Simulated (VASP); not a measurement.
# CuPd (P4/mmm) in VASP: notebook

CuPd is run at these levels: PBEsol; tasks: single point.

Program: VASP 6.6.1. These are calculated values, not measurements. Logs are shortened: lines on timing, memory, paths and dates and some standing lists are left out, and cuts for length are marked.

## (1) The cell of the first run

The structure is tetragonal, space group P4/mmm (No. 123). Conventional cell: a = 2.928 Å, b = 2.928 Å, c = 2.988 Å, α = 90.00°, β = 90.00°, γ = 90.00°. Cu (site symmetry 4/mmm) has 8 Pd at 2.55 Å and 6 Cu at 2.93 to 2.99 Å within 3.4 Å. Within 3.4 Å of Pd (site symmetry 4/mmm) lie 8 Cu at 2.55 Å and 6 Pd at 2.93 to 2.99 Å.

## (2) Single point, PBEsol (strain -0.0200 x Voigt [1, 1, 0, 0, 0, 0])

File INCAR:

```
  ALGO = Fast
  EDIFF = 1E-6
  ENCUT = 520
  GGA = PS
  ISIF = 2
  ISMEAR = 0
  LASPH = True
  LCHARG = True
  LELF = True
  LREAL = False
  LVHAR = True
  LWAVE = False
  NBANDS = 18
  NELM = 80
  PREC = Accurate
  SIGMA = 0.15
```

File KPOINTS:

```
k-points
0
Gamma
  16 16 16
```

File POSCAR:

```
CuPd
1.0
    2.9282400000      0.0000000000      0.0000000000
    0.0000000000      2.9282400000      0.0000000000
    0.0000000000      0.0000000000      2.9880000000
Cu Pd
1 1
Direct
    0.0000000000      0.0000000000      0.0000000000
    0.5000000000      0.5000000000      0.5000000000
```

Potentials or basis: VASP PAW PBE potentials, release 64 (Cu, Pd).

Launch:

```
cat potpaw_PBE.64/Cu/POTCAR potpaw_PBE.64/Pd/POTCAR > POTCAR
mpirun -np 1 vasp_std > vasp.out
```

OUTCAR:

```text
EDIFF = 1E-6
   ENCUT = 520
   GGA = PS
   ISIF = 2
   ISMEAR = 0
   LASPH = True
   LREAL = False
   NELM = 80
   PREC = Accurate

 ion  position               nearest neighbor table
   1  0.000  0.000  0.000-   2 2.55   2 2.55   2 2.55   2 2.55   2 2.55   2 2.55   2 2.55   2 2.55

   2  0.500  0.500  0.500-   1 2.55   1 2.55   1 2.55   1 2.55   1 2.55   1 2.55   1 2.55   1 2.55

  LATTYP: Found a simple tetragonal cell.
 ALAT       =     2.9282400000
 C/A-ratio  =     1.0204081633

  Lattice vectors:

 A1 = (   2.9282400000,   0.0000000000,   0.0000000000)
 A2 = (   0.0000000000,   2.9282400000,   0.0000000000)
 A3 = (   0.0000000000,   0.0000000000,   2.9880000000)

Analysis of symmetry for initial positions (statically):
=====================================================================
 Subroutine PRICEL returns:
 Original cell was already a primitive cell.

 Routine SETGRP: Setting up the symmetry group for a
 simple tetragonal supercell.

 Subroutine GETGRP returns: Found 16 space group operations
 (whereof 16 operations were pure point group operations)
 out of a pool of 16 trial point group operations.

The static configuration has the point symmetry D_4h.

Analysis of symmetry for dynamics (positions and initial velocities):
=====================================================================
 Subroutine PRICEL returns:
 Original cell was already a primitive cell.

 Routine SETGRP: Setting up the symmetry group for a
 simple tetragonal supercell.

 Subroutine GETGRP returns: Found 16 space group operations
 (whereof 16 operations were pure point group operations)
 out of a pool of 16 trial point group operations.

The dynamic configuration has the point symmetry D_4h.

 Subroutine INISYM returns: Found 16 space group operations
 (whereof 16 operations are pure point group operations),
 and found     1 'primitive' translations

----------------------------------------------------------------------------------------

                                     Primitive cell

  volume of cell :      25.6209

  direct lattice vectors                    reciprocal lattice vectors
     2.928240000  0.000000000  0.000000000     0.341502063  0.000000000  0.000000000
     0.000000000  2.928240000  0.000000000     0.000000000  0.341502063  0.000000000
     0.000000000  0.000000000  2.988000000     0.000000000  0.000000000  0.334672021

  length of vectors
     2.928240000  2.928240000  2.988000000     0.341502063  0.341502063  0.334672021

  position of ions in fractional coordinates (direct lattice)
     0.000000000  0.000000000  0.000000000
     0.500000000  0.500000000  0.500000000

  ion indices of the primitive-cell ions
   primitive index   ion index
                 1           1
                 2           2

----------------------------------------------------------------------------------------

 KPOINTS: k-points

Automatic generation of k-mesh.
 Grid dimensions read from file:
 generate k-points for:   16   16   16

 Generating k-lattice:

  Cartesian coordinates                     Fractional coordinates (reciprocal lattice)
     0.021343879  0.000000000  0.000000000     0.062500000  0.000000000  0.000000000
     0.000000000  0.021343879  0.000000000     0.000000000  0.062500000  0.000000000
     0.000000000  0.000000000  0.020917001     0.000000000  0.000000000  0.062500000

  Length of vectors
     0.021343879  0.021343879  0.020917001

  Shift w.r.t. Gamma in fractional coordinates (k-lattice)
     0.000000000  0.000000000  0.000000000

 Subroutine IBZKPT returns following result:
 ===========================================

 Found    405 irreducible k-points:

 Following reciprocal coordinates:
            Coordinates               Weight
  0.000000  0.000000  0.000000      1.000000
  0.062500  0.000000  0.000000      4.000000
  0.125000  0.000000  0.000000      4.000000
  0.187500  0.000000  0.000000      4.000000
  0.250000  0.000000  0.000000      4.000000
  0.312500  0.000000  0.000000      4.000000
[... 16 lines left out ...]
  0.437500  0.125000  0.000000      8.000000
  0.500000  0.125000  0.000000      4.000000
 [... further k-points ...]
   k-points           NKPTS =    405   k-points in BZ     NKDIM =    405   number of bands    NBANDS=     18
   number of dos      NEDOS =    301   number of ions     NIONS =      2
   total plane-waves  NPLWV =  13824
   dimension x,y,z NGX =    24 NGY =   24 NGZ =   24
   dimension x,y,z NGXF=    48 NGYF=   48 NGZF=   48
   ions per type =               1   1
   NGX,Y,Z   is equivalent  to a cutoff of  13.63, 13.63, 13.35 a.u.
   NGXF,Y,Z  is equivalent  to a cutoff of  27.25, 27.25, 26.71 a.u.
 SYSTEM =  unknown system
   PREC   = accura    normal or accurate (medium, high low for compatibility)
   ISTART =      0    job   : 0-new  1-cont  2-samecut
   ICHARG =      2    charge: 1-file 2-atom 10-const
   ISPIN  =      1    spin polarized calculation?
   LNONCOLLINEAR =      F non collinear calculations
   LSORBIT =      F    spin-orbit coupling
   LASPH  =      T    aspherical Exc in radial PAW
   ENCUT  =  520.0 eV  38.22 Ry    6.18 a.u.   5.44  5.44  5.56*2*pi/ulx,y,z
   NELM   =     80;   NELMIN=  2; NELMDL= -5     # of ELM steps
   EDIFF  = 0.1E-05   stopping-criterion for ELM
   LREAL  =      F    real-space projection
   EDIFFG = 0.1E-04   stopping-criterion for IOM
   NSW    =      0    number of steps for IOM
   IBRION =     -1    ionic relax: 0-MD 1-quasi-New 2-CG
   NFREE  =      0    steps in history (QN), initial steepest desc. (CG)
   ISIF   =      2    stress and relaxation
   ISYM   =      2    0-nonsym 1-usesym 2-fastsym
   POTIM  = 0.5000    time-step for ionic-motion
   TEBEG  =    0.0;   TEEND  =   0.0 temperature during run
   PSTRESS=    0.0 pullay stress
   NELECT =      21.0000    total number of electrons
   NUPDOWN=      -1.0000    fix difference up-down
   EMIN   =  10.00;   EMAX   =-10.00  energy-range for DOS
   EFERMI =   0.00;   METHOD = LEGACY
   ISMEAR =     0;   SIGMA  =   0.15  broadening in eV -4-tet -1-fermi 0-gaus
   EFERMI_NEDOS =   21; number of points for ismear=-14 and -15
   IALGO  =     68    algorithm
   IMIX   =      4    mixing-type and parameters
     AMIX     =   0.40;   BMIX     =  1.00
     AMIX_MAG =   1.60;   BMIX_MAG =  1.00
  volume/ion in A,a.u.               =      12.81        86.45
  Fermi-wavevector in a.u.,A,eV,Ry     =   1.532086  2.895224 31.936806  2.347289
  Thomas-Fermi vector in A             =   2.639341
   LORBIT       =      0    0 simple, 1 ext, 2 COOP (PROOUT), +10 PAW based schemes
   GGA     = PS    functional components
   LHFCALC =     F    Hartree Fock is set to
   AEXX    =    0.0000 exact exchange contribution
   IVDW    =     0    specifies the selected vdW correction
   LEPSILON=     F    determine dielectric tensor
   LRPA    =     F    only Hartree local field effects (RPA)
 non-spin polarized calculation
 RMM-DIIS sequential band-by-band and
 Gauss-broadening in eV      SIGMA  =   0.15
  energy-cutoff  :      520.00
  volume of cell :       25.62
 maximum number of plane-waves:       717
 NGX is ok and might be reduce to    24
   NGX = 11   NGY = 11   NGZ = 11

 number of electron      21.0000004 magnetization

 Free energy of the ion-electron system (eV)
  ---------------------------------------------------
  ext. energy  EPLUGINS =         0.00000000
  ---------------------------------------------------
  free energy    TOTEN  =       -10.49745066 eV

  energy without entropy =      -10.48160143  energy(sigma->0) =      -10.48952605

 E-fermi :   8.7732     XC(G=0): -13.3744

 val. band max:        8.7721522100   @ k =   0.4375   0.0000   0.5000
 cond. band min:       8.7748720259   @ k =   0.4375   0.0000   0.5000
 fundamental gap:      0.0027198159
 Fermi energy:         8.7732377496

 k-point     1 :       0.0000    0.0000    0.0000
  band No.  band energies     occupation
      1       0.6657      2.00000
      2       3.9669      2.00000
      3       3.9824      2.00000
      4       6.1719      2.00000
      5       6.1719      2.00000
      6       6.2795      2.00000
[... 10 lines left out ...]
     17      26.5008      0.00000
     18      30.9717      0.00000

 k-point     2 :       0.0625    0.0000    0.0000
  band No.  band energies     occupation
      1       0.7447      2.00000
      2       4.0012      2.00000
      3       4.0226      2.00000
      4       6.1696      2.00000
      5       6.1931      2.00000
      6       6.2774      2.00000
[... 10 lines left out ...]
     17      26.9079      0.00000
     18      30.9860      0.00000

 k-point     3 :       0.1250    0.0000    0.0000
  band No.  band energies     occupation
      1       0.9783      2.00000
      2       4.0980      2.00000
      3       4.1420      2.00000
      4       6.1649      2.00000
      5       6.2560      2.00000
      6       6.2730      2.00000
[... 10 lines left out ...]
     17      28.2556      0.00000
     18      30.7602      0.00000

 k-point     4 :       0.1875    0.0000    0.0000
  band No.  band energies     occupation
      1       1.3563      2.00000
      2       4.2533      2.00000
      3       4.3220      2.00000
      4       6.1627      2.00000
      5       6.2716      2.00000
      6       6.3579      2.00000
[... 375 lines left out ...]
      4       5.9080      2.00000
      5       6.1745      2.00000
      6       6.5971      2.00000
[... 10 lines left out ...]
     17      27.7736      0.00000
     18      27.9322      0.00000

 k-point    23 :       0.4375    0.1250    0.0000
  band No.  band energies     occupation
      1       3.8327      2.00000
      2       4.6394      2.00000
      3       5.3439      2.00000
      4       5.9659      2.00000
      5       6.0990      2.00000
      6       6.3780      2.00000
[... 10 lines left out ...]
     17      26.3767      0.00000
     18      28.0204      0.00000

 k-point    24 :       0.5000    0.1250    0.0000
  band No.  band energies     occupation
      1       4.1948      2.00000
      2       4.4332      2.00000
      3       5.4474      2.00000
      4       6.0135      2.00000
      5       6.0383      2.00000
      6       6.2750      2.00000
[... 10 lines left out ...]
     17      25.1909      0.00000
     18      28.0834      0.00000

 [... further k-points ...]
[... 5 lines left out ...]
  --------------------------------------------------------------------------------------
  -------------------------------------------------------------------------------------
  Total        0.5073819      0.5073819      0.4037332      0.0000000      0.0000000     -0.0000000
  in kB       31.7286491     31.7286491     25.2470764      0.0000000      0.0000000     -0.0000000
  external PRESSURE =      29.5681249 kB  Pullay stress =       0.0000000 kB

 VOLUME and BASIS-vectors are now :
 -----------------------------------------------------------------------------
  energy-cutoff  :      520.00
  volume of cell :       25.62
      direct lattice vectors                 reciprocal lattice vectors
     2.928240000  0.000000000  0.000000000     0.341502063  0.000000000  0.000000000
     0.000000000  2.928240000  0.000000000     0.000000000  0.341502063  0.000000000
     0.000000000  0.000000000  2.988000000     0.000000000  0.000000000  0.334672021

 POSITION                                       TOTAL-FORCE (eV/Angst)
 -----------------------------------------------------------------------------------
      0.00000      0.00000      0.00000         0.000000      0.000000      0.000000
      1.46412      1.46412      1.49400         0.000000      0.000000      0.000000
 -----------------------------------------------------------------------------------
    total drift:                                0.000000      0.000000     -0.000000

  FREE ENERGIE OF THE ION-ELECTRON SYSTEM (eV)
  ---------------------------------------------------
  free  energy   TOTEN  =       -10.4974506609 eV

  energy  without entropy=      -10.4816014331  energy(sigma->0) =      -10.48952605
```

Run time: 3.6 min. Hardware: 1 thread of Intel Xeon Platinum 8259CL at 2.50GHz (Skylake/Cascade Lake), shared host; peak memory 0.3 GiB.

What came out:

| Quantity | Value |
| --- | --- |
| Free energy | -10.4975 eV |
| Pressure | 3.0 GPa |
| Band gap on the k mesh | zero (an odd number of electrons rules out a gap without spin polarisation) |

Caveat: the cell differs from its parent crystal (strain -0.0200 x Voigt [1, 1, 0, 0, 0, 0]); the PAW data sets were made with another functional, which shifts forces and pressure a little.

(Part 1 of 2 ends here.)
